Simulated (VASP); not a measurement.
# NaSi15C15 (a cell with a defect) in VASP: a series of runs

The runs below take NaSi15C15 (a cell with a defect) through single point, relaxation of the atoms, with PBE.

All numbers are computed with VASP 6.6.1; they aren't measurements. Logs are shortened: lines on timing, memory, paths and dates and some standing lists are left out, and cuts for length are marked.

## Step 1: The cell of the first run

The cell holds a defect, 31 atoms: a = 7.586 Å, b = 7.586 Å, c = 7.586 Å, α = 109.47°, β = 109.47°, γ = 109.47°.

## Step 2: Single point, PBE

Input file INCAR:

```
SYSTEM = NaSi15C15
ALGO     = Normal         ! electronic algorithm
EDIFF    = 1E-6           ! SCF threshold, eV
ENCUT    = 520            ! plane-wave cutoff, eV
GGA      = PE             ! functional
GGA_COMPAT= .FALSE.      
ISIF     = 2              ! what is computed and relaxed
ISMEAR   = -1             ! smearing method
LASPH    = .TRUE.         ! aspherical terms in the spheres
LCHARG   = .FALSE.        ! write CHGCAR
LREAL    = Auto         
LWAVE    = .FALSE.        ! write WAVECAR
NBANDS   = 84             ! bands
NELECT   = 128.0        
NELM     = 120            ! most SCF steps
PREC     = Accurate       ! precision mode
SIGMA    = 0.01           ! smearing width, eV
```

Input file KPOINTS:

```
Automatic mesh
0
Gamma
  1 1 1
  0.25 0.25 0.25
```

Input file POSCAR:

```
NaSi15C15
1.0
   -4.3797050000      4.3797050000     -4.3797050000
    4.3797050000      4.3797050000      4.3797050000
    4.3797050000     -4.3797050000     -4.3797050000
Si Na C
15 1 15
Direct
   -0.0016630782     -0.0033907986      0.7381267473
    0.0089088050      0.2520163678      0.5045975018
    0.0089079524      0.5036619981      0.2529620060
   -0.0016669706      0.7371988861     -0.0024474112
    0.2537535425      0.0071792924      0.5046061675
    0.2537494301      0.5036638683      0.0081265121
    0.2528913435      0.7507397996      0.7516825165
    0.5053893371      0.0071742270      0.2529574872
    0.5053956504      0.2520231644      0.0081273088
    0.4969488876      0.4952148352      0.7494321198
    0.4969515848      0.7484981027      0.4961652924
    0.7389351544     -0.0034022637     -0.0024557184
    0.7524677123      0.2511549270      0.7516787343
    0.7502333310      0.4952211521      0.4961638150
    0.7524667789      0.7507375731      0.2520985684
    0.2059969304      0.2042548705      0.2052060511
    0.0003431774      0.2508449480      0.7557579965
    0.0074696568      0.5040528845      0.5050015187
    0.0003414281      0.7548113145      0.2517884472
    0.2525725139     -0.0013893138      0.7557569632
    0.2527944428      0.2510626587      0.5321070365
    0.2527987591      0.5311792681      0.2520127592
    0.2525711995      0.7548217784     -0.0004440526
    0.5057828061      0.0057417754      0.5049967293
    0.5329104339      0.2510693526      0.2520138210
    0.5057820417      0.5040501240      0.0066808259
    0.5020032199      0.7488695104      0.7498171392
    0.7565434724     -0.0013934062      0.2517849522
    0.7565498110      0.2508341407     -0.0004468173
    0.7506080196      0.5002831299      0.7498229096
    0.7506015226      0.7488752769      0.5012222226
```

Potentials or basis: VASP PAW PBE potentials, release 64 (Si, Na_pv, C).

Started as:

```bash
cat potpaw_PBE.64/Si/POTCAR potpaw_PBE.64/Na_pv/POTCAR potpaw_PBE.64/C/POTCAR > POTCAR
mpirun -np 1 vasp_std > vasp.out
```

OUTCAR:

```text
SYSTEM = NaSi15C15
   EDIFF = 1E-6
   ENCUT = 520
   GGA = PE
   ISIF = 2
   ISMEAR = -1
   LASPH = .TRUE.
   LREAL = Auto
   NELECT = 128.0
   NELM = 120
   PREC = Accurate

 ion  position               nearest neighbor table
   1  0.998  0.997  0.738-  31 1.85  17 1.88  20 1.88  16 2.90  15 3.01   2 3.03   5 3.03  13 3.10
                             7 3.10  11 3.11  14 3.11   6 3.14   9 3.14
   2  0.009  0.252  0.505-  21 1.79  18 1.91  28 1.92  17 1.93  10 3.02   1 3.03   5 3.03   7 3.09
                            15 3.11  14 3.11   3 3.12  13 3.12   8 3.12   6 3.12  12 3.14
   3  0.009  0.504  0.253-  22 1.79  18 1.91  29 1.92  19 1.93  11 3.02   4 3.03   6 3.03   7 3.09
                            13 3.11  14 3.11   2 3.12  15 3.12   9 3.12   5 3.12  12 3.14
   4  0.998  0.737  0.998-  30 1.85  19 1.88  23 1.88  16 2.90  13 3.01   3 3.03   6 3.03  15 3.10
                             7 3.10  10 3.11  14 3.11   5 3.14   8 3.14
   5  0.254  0.007  0.505-  21 1.79  24 1.91  19 1.92  20 1.93  10 3.02   1 3.03   2 3.03  13 3.09
                            15 3.11  11 3.11   8 3.12   7 3.12   3 3.12   9 3.12   4 3.14
   6  0.254  0.504  0.008-  22 1.79  26 1.91  17 1.92  23 1.93  11 3.02   4 3.03   3 3.03  15 3.09
                            13 3.11  10 3.11   9 3.12   7 3.12   8 3.12   2 3.12   1 3.14
   7  0.253  0.751  0.752-  18 1.87  20 1.87  23 1.87  27 1.90  12 3.01   3 3.09   2 3.09  11 3.09
                            10 3.09   1 3.10   4 3.10   8 3.11   9 3.11  14 3.11   5 3.12   6 3.12
   8  0.505  0.007  0.253-  25 1.79  24 1.91  23 1.92  28 1.93  14 3.02  12 3.03   9 3.03  13 3.09
                             7 3.11  11 3.11   5 3.12  15 3.12   6 3.12   2 3.12   4 3.14
   9  0.505  0.252  0.008-  25 1.79  26 1.91  20 1.92  29 1.93  14 3.02  12 3.03   8 3.03  15 3.09
                             7 3.11  10 3.11   6 3.12  13 3.12   3 3.12   5 3.12   1 3.14
  10  0.497  0.495  0.749-  21 1.79  26 1.91  30 1.91  27 1.91   5 3.02   2 3.02  13 3.09   7 3.09
                            12 3.11   4 3.11   9 3.11   6 3.11  15 3.11  11 3.14  14 3.14
  11  0.497  0.748  0.496-  22 1.79  24 1.91  31 1.91  27 1.91   6 3.02   3 3.02   7 3.09  15 3.09
                            12 3.11   1 3.11   5 3.11   8 3.11  13 3.11  10 3.14  14 3.14
  12  0.739  0.997  0.998-  27 1.85  29 1.88  28 1.88  16 2.90   7 3.01   8 3.03   9 3.03  15 3.10
                            13 3.10  11 3.11  10 3.11   2 3.14   3 3.14
  13  0.752  0.251  0.752-  24 1.87  17 1.87  29 1.87  30 1.90   4 3.01   5 3.09   8 3.09  10 3.09
                            14 3.09   1 3.10  12 3.10   6 3.11   3 3.11  11 3.11   9 3.12   2 3.12
  14  0.750  0.495  0.496-  25 1.79  18 1.91  31 1.91  30 1.91   9 3.02   8 3.02  13 3.09  15 3.09
                             1 3.11   4 3.11   3 3.11   2 3.11   7 3.11  10 3.14  11 3.14
  15  0.752  0.751  0.252-  26 1.87  28 1.87  19 1.87  31 1.90   1 3.01   9 3.09   6 3.09  14 3.09
                            11 3.09   4 3.10  12 3.10   2 3.11   5 3.11  10 3.11   8 3.12   3 3.12
  16  0.206  0.204  0.205-  21 2.27  25 2.27  22 2.27   4 2.90  12 2.90   1 2.90
  17  0.000  0.251  0.756-  13 1.87   1 1.88   6 1.92   2 1.93
  18  0.007  0.504  0.505-   7 1.87  14 1.91   2 1.91   3 1.91
  19  0.000  0.755  0.252-  15 1.87   4 1.88   5 1.92   3 1.93
  20  0.253  0.999  0.756-   7 1.87   1 1.88   9 1.92   5 1.93
  21  0.253  0.251  0.532-   2 1.79   5 1.79  10 1.79  16 2.27
  22  0.253  0.531  0.252-   6 1.79   3 1.79  11 1.79  16 2.27
  23  0.253  0.755  1.000-   7 1.87   4 1.88   8 1.92   6 1.93
  24  0.506  0.006  0.505-  13 1.87  11 1.91   5 1.91   8 1.91
  25  0.533  0.251  0.252-   9 1.79   8 1.79  14 1.79  16 2.27
  26  0.506  0.504  0.007-  15 1.87  10 1.91   9 1.91   6 1.91
  27  0.502  0.749  0.750-  12 1.85   7 1.90  10 1.91  11 1.91
  28  0.757  0.999  0.252-  15 1.87  12 1.88   2 1.92   8 1.93
  29  0.757  0.251  1.000-  13 1.87  12 1.88   3 1.92   9 1.93
  30  0.751  0.500  0.750-   4 1.85  13 1.90  10 1.91  14 1.91
[... 47 lines left out ...]
   TEBEG  =    0.0;   TEEND  =   0.0 temperature during run
   PSTRESS=    0.0 pullay stress
   NELECT =     128.0000    total number of electrons
   NUPDOWN=      -1.0000    fix difference up-down
   EMIN   =  10.00;   EMAX   =-10.00  energy-range for DOS
   EFERMI =   0.00;   METHOD = LEGACY
   ISMEAR =    -1;   SIGMA  =   0.01  broadening in eV -4-tet -1-fermi 0-gaus
   EFERMI_NEDOS =   21; number of points for ismear=-14 and -15
   IALGO  =     38    algorithm
   IMIX   =      4    mixing-type and parameters
     AMIX     =   0.40;   BMIX     =  1.00
     AMIX_MAG =   1.60;   BMIX_MAG =  1.00
  volume/ion in A,a.u.               =      10.84        73.15
  Fermi-wavevector in a.u.,A,eV,Ry     =   1.186716  2.242567 19.161000  1.408294
  Thomas-Fermi vector in A             =   2.322882
   LORBIT       =      0    0 simple, 1 ext, 2 COOP (PROOUT), +10 PAW based schemes
   GGA     = PE    functional components
   LHFCALC =     F    Hartree Fock is set to
   AEXX    =    0.0000 exact exchange contribution
   IVDW    =     0    specifies the selected vdW correction
   LEPSILON=     F    determine dielectric tensor
   LRPA    =     F    only Hartree local field effects (RPA)
 non-spin polarized calculation
  energy-cutoff  :      520.00
  volume of cell :      336.04
 maximum number of plane-waves:      9024
 NGX is ok and might be reduce to    56
   NGX = 29   NGY = 29   NGZ = 29

 number of electron     127.9999986 magnetization

 Free energy of the ion-electron system (eV)
  ---------------------------------------------------
  ext. energy  EPLUGINS =         0.00000000
  ---------------------------------------------------
  free energy    TOTEN  =      -211.55003639 eV

  energy without entropy =     -211.55003639  energy(sigma->0) =     -211.55003639

 E-fermi :   8.5247     XC(G=0): -11.1471

 val. band max:        8.1987953169   @ k =   0.2500   0.2500   0.2500
 cond. band min:       9.6390523883   @ k =   0.2500   0.2500   0.2500
 fundamental gap:      1.4402570714
 Fermi energy:         8.5247456606

 k-point     1 :       0.2500    0.2500    0.2500
  band No.  band energies     occupation
      1     -14.1472      2.00000
      2     -14.1472      2.00000
      3     -14.1435      2.00000
      4      -6.7781      2.00000
      5      -6.7780      2.00000
      6      -6.6947      2.00000
[... 68 lines left out ...]
     75      11.8389      0.00000
     76      11.9384      0.00000
 [bands above 76 left out]

------------------------ aborting loop because EDIFF is reached ----------------------------------------

  FORCE on cell =-STRESS in cart. coord.  units (eV):
  Direction    XX          YY          ZZ          XY          YZ          ZX
  --------------------------------------------------------------------------------------
  -------------------------------------------------------------------------------------
  Total       20.0248440     20.0197856     20.0146256      0.1020104     -0.1014845     -0.0973653
  in kB       95.4740080     95.4498910     95.4252890      0.4863631     -0.4838555     -0.4642159
  external PRESSURE =      95.4497293 kB  Pullay stress =       0.0000000 kB

 VOLUME and BASIS-vectors are now :
 -----------------------------------------------------------------------------
  energy-cutoff  :      520.00
  volume of cell :      336.04
      direct lattice vectors                 reciprocal lattice vectors
    -4.379705000  4.379705000 -4.379705000     0.000000000  0.114162940 -0.114162940
     4.379705000  4.379705000  4.379705000     0.114162940  0.114162940  0.000000000
     4.379705000 -4.379705000 -4.379705000     0.114162940  0.000000000 -0.114162940

 POSITION                                       TOTAL-FORCE (eV/Angst)
 -----------------------------------------------------------------------------------
      3.22521      5.50450     -3.24034        -0.002923      0.009035      0.003110
      3.27473     -1.06721     -1.14525         0.001072      0.002780     -0.005292
      3.27478      1.13701      1.05898         0.000025      0.003831     -0.003012
      3.22530      3.23213     -5.51268        -0.003120     -0.002730     -0.009239
      1.13010     -1.06722     -3.28995         0.004210      0.002289     -0.003236
      1.13014      3.28166      1.05896         0.005047      0.002782     -0.003074
[... 23 lines left out ...]
      2.18765      2.19453     -4.38035        -0.005689      0.005676      0.005637
      2.18765      4.37206     -2.20277        -0.002236     -0.008479     -0.001984
 -----------------------------------------------------------------------------------
    total drift:                               -0.012780     -0.020802      0.061927

  FREE ENERGIE OF THE ION-ELECTRON SYSTEM (eV)
  ---------------------------------------------------
  free  energy   TOTEN  =      -211.5500363937 eV

  energy  without entropy=     -211.5500363937  energy(sigma->0) =     -211.55003639
```

It took 96 s on 1 thread of Intel Xeon 8481C, shared host; peak memory 0.4 GiB.

Results:

| Property | Result |
| --- | --- |
| Free energy | -211.5500 eV |
| Largest force | 0.029 eV/Å |

Forces on the atoms (eV/Å):
```
Si  -0.003  0.009  0.003
Si   0.001  0.003 -0.005
Si   0.000  0.004 -0.003
Si  -0.003 -0.003 -0.009
Si   0.004  0.002 -0.003
Si   0.005  0.003 -0.003
Si   0.006  0.002  0.000
Si   0.004  0.003 -0.004
Si   0.003  0.001 -0.007
Si   0.001 -0.006 -0.006
Si   0.003  0.003  0.004
Si   0.009 -0.004  0.002
Si   0.005  0.003 -0.003
Si  -0.005  0.002 -0.004
Si   0.004  0.004 -0.001
Na  -0.011 -0.011  0.010
C    0.000  0.011  0.017
C    0.001 -0.006  0.009
C    0.000 -0.015 -0.010
C   -0.012  0.009  0.001
C    0.015 -0.020 -0.013
C    0.013  0.014  0.017
C   -0.012 -0.002 -0.009
C   -0.009 -0.009  0.003
C   -0.021  0.014 -0.014
C   -0.009  0.000  0.008
C   -0.004 -0.002  0.007
C    0.010 -0.012 -0.005
C    0.012  0.004  0.013
C   -0.006  0.006  0.006
C   -0.002 -0.008 -0.002
```

Caveat: the k points lie up to 1.01 Å⁻¹ apart, too coarse for converged energies, forces and pressures; the cell carries a net charge on a neutralising background, which shifts energy and pressure; the cell is charged against a uniform background, so pressure and absolute levels hang on convention.

[end of part 1 of 2]
